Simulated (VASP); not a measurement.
# CrSiTe3: the band gap up a ladder of functionals, part 5 of 6

Aim: compute the gap of CrSiTe3 from the cheapest level upwards and hold each value against experiment. The start is a computed cell from the Materials Project.

VASP 6.6.1, plane waves and PAW; the level of theory is named at each step.

Still holding for the runs below: The magnetic state follows from one typed start and may not be the lowest.

So far, least gap on mesh and path (eV): step 2 (bands, level LDA, k 3×3×3) 0.459; step 3 (bands, level PBEsol, k 3×3×3) 0.517; step 4 (bands, level r2SCAN, k 3×3×3) 0.684; step 6 (bands, level BLYP, k 3×3×3) 0.572.

## (8) Bands with HSE06, k 3×3×3

This step: HSE06, spin-polarised from a ferromagnetic start; plane waves and PAW (Cr_pv, Si, Te) (VASP 6.6.1).

HSE06 mixes in a quarter of exact exchange at short range, at far higher cost; in semiconductors this cures much of the gap error, while metals seldom gain.

Contents of INCAR:

```
SYSTEM = CrSiTe3
PREC = Accurate
ENCUT = 400
EDIFF = 1E-06
NELM = 100
ISMEAR = 0
SIGMA = 0.02
LREAL = .FALSE.
ALGO = Normal
LHFCALC = .TRUE.
AEXX = 0.25
GGA = PE
HFSCREEN = 0.2
LASPH = .TRUE.
NBANDS = 53
ISPIN = 2
MAGMOM = 3 3 0 0 0 0 0 0 0 0
LMAXMIX = 4
PRECFOCK = Fast
LORBIT = 11
LWAVE = .FALSE.
LCHARG = .FALSE.
KPAR = 2
```

Contents of POSCAR:

```
CrSiTe3
1.0
    3.4152614328      1.9718021076      7.2576780084
   -3.4152614328      1.9718021076      7.2576780084
    0.0000000000     -3.9436042152      7.2576780084
Cr Si Te
2 2 6
Direct
    0.6661873000      0.6661873000      0.6661873000
    0.3338127000      0.3338127000      0.3338127000
    0.0522024200      0.0522024200      0.0522024200
    0.9477975800      0.9477975800      0.9477975800
    0.7211835100      0.0776504400      0.4397477900
    0.4397477900      0.7211835100      0.0776504400
    0.0776504400      0.4397477900      0.7211835100
    0.9223495600      0.5602522100      0.2788164900
    0.5602522100      0.2788164900      0.9223495600
    0.2788164900      0.9223495600      0.5602522100
```

Contents of KPOINTS:

```
Automatic mesh
0
Gamma
3 3 3
0 0 0
```

Contents of KPOINTS_OPT:

```
Line mode
6
Line-mode
Reciprocal
  0.00000000   0.00000000   0.00000000 GAMMA
  0.50000000   0.00000000   0.00000000 L

  0.50000000   0.00000000   0.00000000 L
  0.50000000   0.21587515  -0.21587515 B1

  0.78412485   0.50000000   0.21587515 B
  0.50000000   0.50000000   0.50000000 Z

  0.50000000   0.50000000   0.50000000 Z
  0.00000000   0.00000000   0.00000000 GAMMA

  0.00000000   0.00000000   0.00000000 GAMMA
  0.35793758   0.00000000  -0.35793758 X

  0.64206242   0.35793758   0.00000000 Q
  0.50000000   0.50000000   0.00000000 F

  0.50000000   0.50000000   0.00000000 F
  0.64206242   0.64206242   0.21587515 P1

  0.64206242   0.64206242   0.21587515 P1
  0.50000000   0.50000000   0.50000000 Z

  0.50000000   0.00000000   0.00000000 L
  0.78412485   0.35793758   0.35793758 P
```

The projector-augmented-wave data sets are Cr_pv, Si and Te (PBE family, release 64).

The WAVECAR or CHGCAR of an earlier step is read.

The run is started by

```console
$ mpirun -np 8 vasp_std
```

What it wrote:

```text
[banner, memory and clock lines left out]
running    8 mpi-ranks, on    1 nodes
[...]
|                                                                             |
|           W    W    AA    RRRRR   N    N  II  N    N   GGGG   !!!           |
|           W    W   A  A   R    R  NN   N  II  NN   N  G    G  !!!           |
|           W    W  A    A  R    R  N N  N  II  N N  N  G       !!!           |
|           W WW W  AAAAAA  RRRRR   N  N N  II  N  N N  G  GGG   !            |
|           WW  WW  A    A  R   R   N   NN  II  N   NN  G    G                |
|           W    W  A    A  R    R  N    N  II  N    N   GGGG   !!!           |
|                                                                             |
|     For optimal performance we recommend to set                             |
|       NCORE = 2 up to number-of-cores-per-socket                            |
|     NCORE specifies how many cores store one orbital (NPAR=cpu/NCORE).      |
|     This setting can greatly improve the performance of VASP for DFT.       |
|     The default, NCORE=1 might be grossly inefficient on modern             |
|     multi-core architectures or massively parallel machines. Do your        |
|     Unfortunately you need to use the default for GW and RPA                |
|     calculations (for HF NCORE is supported but not extensively tested      |
|     yet).                                                                   |
|                                                                             |

 LDA part: xc-table for (Slater+PW92), standard interpolation
|                                                                             |
|           W    W    AA    RRRRR   N    N  II  N    N   GGGG   !!!           |
|           W    W   A  A   R    R  NN   N  II  NN   N  G    G  !!!           |
|           W    W  A    A  R    R  N N  N  II  N N  N  G       !!!           |
|           W WW W  AAAAAA  RRRRR   N  N N  II  N  N N  G  GGG   !            |
|           WW  WW  A    A  R   R   N   NN  II  N   NN  G    G                |
|           W    W  A    A  R    R  N    N  II  N    N   GGGG   !!!           |
|                                                                             |
|     The number of bands has been changed from the values supplied in        |
|     The orbitals not found in the WAVECAR file will be initialized with     |
|     random numbers, which is usually adequate. For correlated               |
|     calculations, however, you should redo the groundstate calculation.     |
|     I found NBANDS = 53. Now, NBANDS = 56.                                  |
|                                                                             |

 found WAVECAR, reading the header
  number of bands has changed, file:    53 present:    56
  trying to continue reading WAVECAR, but it might fail
[...]
|     Please submit a bug report.                                             |
|                                                                             |

|                     _     ____    _    _    _____     _                     |
|                    | |   |  _ \  | |  | |  / ____|   | |                    |
|                    | |   | |_) | | |  | | | |  __    | |                    |
|                    |_|   |  _ <  | |  | | | | |_ |   |_|                    |
|                     _    | |_) | | |__| | | |__| |    _                     |
|                    (_)   |____/   \____/   \_____|   (_)                    |
|                                                                             |
|                                                                             |
|     internal error in CHECK_GEN_LAYOUT: G-vectors changed at ik:7 old:      |
|     5334 new: 5324                                                          |
|                                                                             |
|     If you are not a developer, you should not encounter this problem.      |
|     Please submit a bug report.                                             |
|                                                                             |

|                     _     ____    _    _    _____     _                     |
|                    | |   |  _ \  | |  | |  / ____|   | |                    |
|                    | |   | |_) | | |  | | | |  __    | |                    |
|                    |_|   |  _ <  | |  | | | | |_ |   |_|                    |
|                     _    | |_) | | |__| | | |__| |    _                     |
|                    (_)   |____/   \____/   \_____|   (_)                    |
|                                                                             |
|                                                                             |
|     internal error in CHECK_GEN_LAYOUT: G-vectors changed at ik:7 old:      |
|     5334 new: 5324                                                          |
|                                                                             |
|     If you are not a developer, you should not encounter this problem.      |
|     Please submit a bug report.                                             |
|                                                                             |

|                     _     ____    _    _    _____     _                     |
|                    | |   |  _ \  | |  | |  / ____|   | |                    |
|                    | |   | |_) | | |  | | | |  __    | |                    |
|                    |_|   |  _ <  | |  | | | | |_ |   |_|                    |
|                     _    | |_) | | |__| | | |__| |    _                     |
|                    (_)   |____/   \____/   \_____|   (_)                    |
|                                                                             |
|                                                                             |
|     internal error in CHECK_GEN_LAYOUT: G-vectors changed at ik:7 old:      |
|     5334 new: 5324                                                          |
|                                                                             |
|     If you are not a developer, you should not encounter this problem.      |
|     Please submit a bug report.                                             |
|                                                                             |

1
1
1
1
1
1
1
1
```

Wall time 32 min (8 MPI ranks of Intel Xeon 6975P-C (Granite Rapids), shared host).

The run ended with an error.

VASP's message: “internal error in CHECK_GEN_LAYOUT: G-vectors changed at ik:7 old: 5334 new: 5324”. No number of this run is used.

## (9) Bands with HSE06, k 3×3×3 (run 2)

INCAR is that of step 8.

POSCAR is that of step 8.

KPOINTS is that of step 8.

The run is started by

```console
$ mpirun -np 8 vasp_std
```

What it wrote:

```text
[banner, memory and clock lines left out]
running    8 mpi-ranks, on    1 nodes
[...]
[... a notice as in an earlier step ...]

 LDA part: xc-table for (Slater+PW92), standard interpolation
 [... a notice as in an earlier step ...]

 found WAVECAR, reading the header
  number of bands has changed, file:    53 present:    56
  trying to continue reading WAVECAR, but it might fail
 POSCAR, INCAR and KPOINTS ok, starting setup
[...]
reading WAVECAR
 random initialization beyond band           53
 the WAVECAR file was read successfully
 initial charge from wavefunction
 entering main loop
       N       E                     dE             d eps       ncg     rms          rms(c)
[... 14 cycles as in an earlier step ...]
   1 F= -.65833661E+02 E0= -.65833661E+02  d E =-.168460E-64  mag=     6.0000
```

Run time: 14 min. Hardware: 8 MPI ranks; peak memory 3.6 GiB.

OUTCAR, selected parts (step 9):

```text
 POSITION                                       TOTAL-FORCE (eV/Angst)
 -----------------------------------------------------------------------------------
      0.00000      0.00000     14.50492         0.000000     -0.000000     -0.001585
      0.00000      0.00000      7.26812         0.000000     -0.000000      0.001585
      0.00000      0.00000      1.13661         0.000000     -0.000000     -0.026572
      0.00000      0.00000     20.63643         0.000000     -0.000000      0.026572
      2.19783     -0.15905      8.98923         0.037396      0.085410     -0.063975
     -0.96118      1.98290      8.98923        -0.092665     -0.010319     -0.063975
     -1.23666     -1.82386      8.98923         0.055269     -0.075091     -0.063975
      1.23666      1.82386     12.78381        -0.055269      0.075091      0.063975
      0.96118     -1.98290     12.78381         0.092665      0.010319      0.063975
     -2.19783      0.15905     12.78381        -0.037396     -0.085410      0.063975
 -----------------------------------------------------------------------------------
    total drift:                                0.000003      0.000002     -0.000001

  FREE ENERGIE OF THE ION-ELECTRON SYSTEM (eV)
  ---------------------------------------------------
  free  energy   TOTEN  =       -65.8336608157 eV

  energy  without entropy=      -65.8336608157  energy(sigma->0) =      -65.83366082

 magnetization (x)
# of ion       s       p       d       tot
------------------------------------------
    1        0.047   0.044   3.291   3.383
    2        0.047   0.044   3.291   3.383
    3        0.003   0.023   0.000   0.026
    4        0.003   0.023   0.000   0.026
    5       -0.006  -0.152   0.004  -0.154
    6       -0.006  -0.152   0.004  -0.154
    7       -0.006  -0.152   0.004  -0.154
    8       -0.006  -0.152   0.004  -0.154
    9       -0.006  -0.152   0.004  -0.154
   10       -0.006  -0.152   0.004  -0.154
--------------------------------------------------
tot          0.067  -0.781   6.608   5.894

[... 1 part as in an earlier step ...]

[... 2 further parts left out ...]
[key lines of the parts left out:]
E-fermi :   4.9022
```

The k-mesh is coarse for exact exchange; levels may shift by about 0.1 eV on a finer one. This run has no path, so its gap is read on the mesh alone, an upper bound where the band edges lie off the mesh.

Spin moment in the PAW sphere by atom:

```csv
atom,spin moment in the PAW sphere (μB)
Cr1,3.38
Cr2,3.38
Si3,0.03
Si4,0.03
Te5,-0.15
Te6,-0.15
Te7,-0.15
Te8,-0.15
Te9,-0.15
Te10,-0.15
```

The gap is 1.19 eV, indirect. Against LDA that is +0.73 eV; this run took 5.0 times the core time, on fewer points of the path.

(Part 5 of 6 ends here.)

[Lines on the potential files, build, host, timing and source positions are cut from VASP's logs without a mark.]

[Logs are printed without paths, hosts, clocks, repeated set-up lines and the standing remarks that a program may print on its own settings, such as how far it seeks lower states.]

[Hosts, paths, dates, database ids (printed as entryN), source tags and the programs' standing remarks are cut or masked in the printed files.]

[A measured line is paired with the nearest computed mode of its activity, which favours agreement.]

[In band tables of VASP the shares of atoms and orbitals are scaled to a sum of 1 inside the atoms' spheres.]
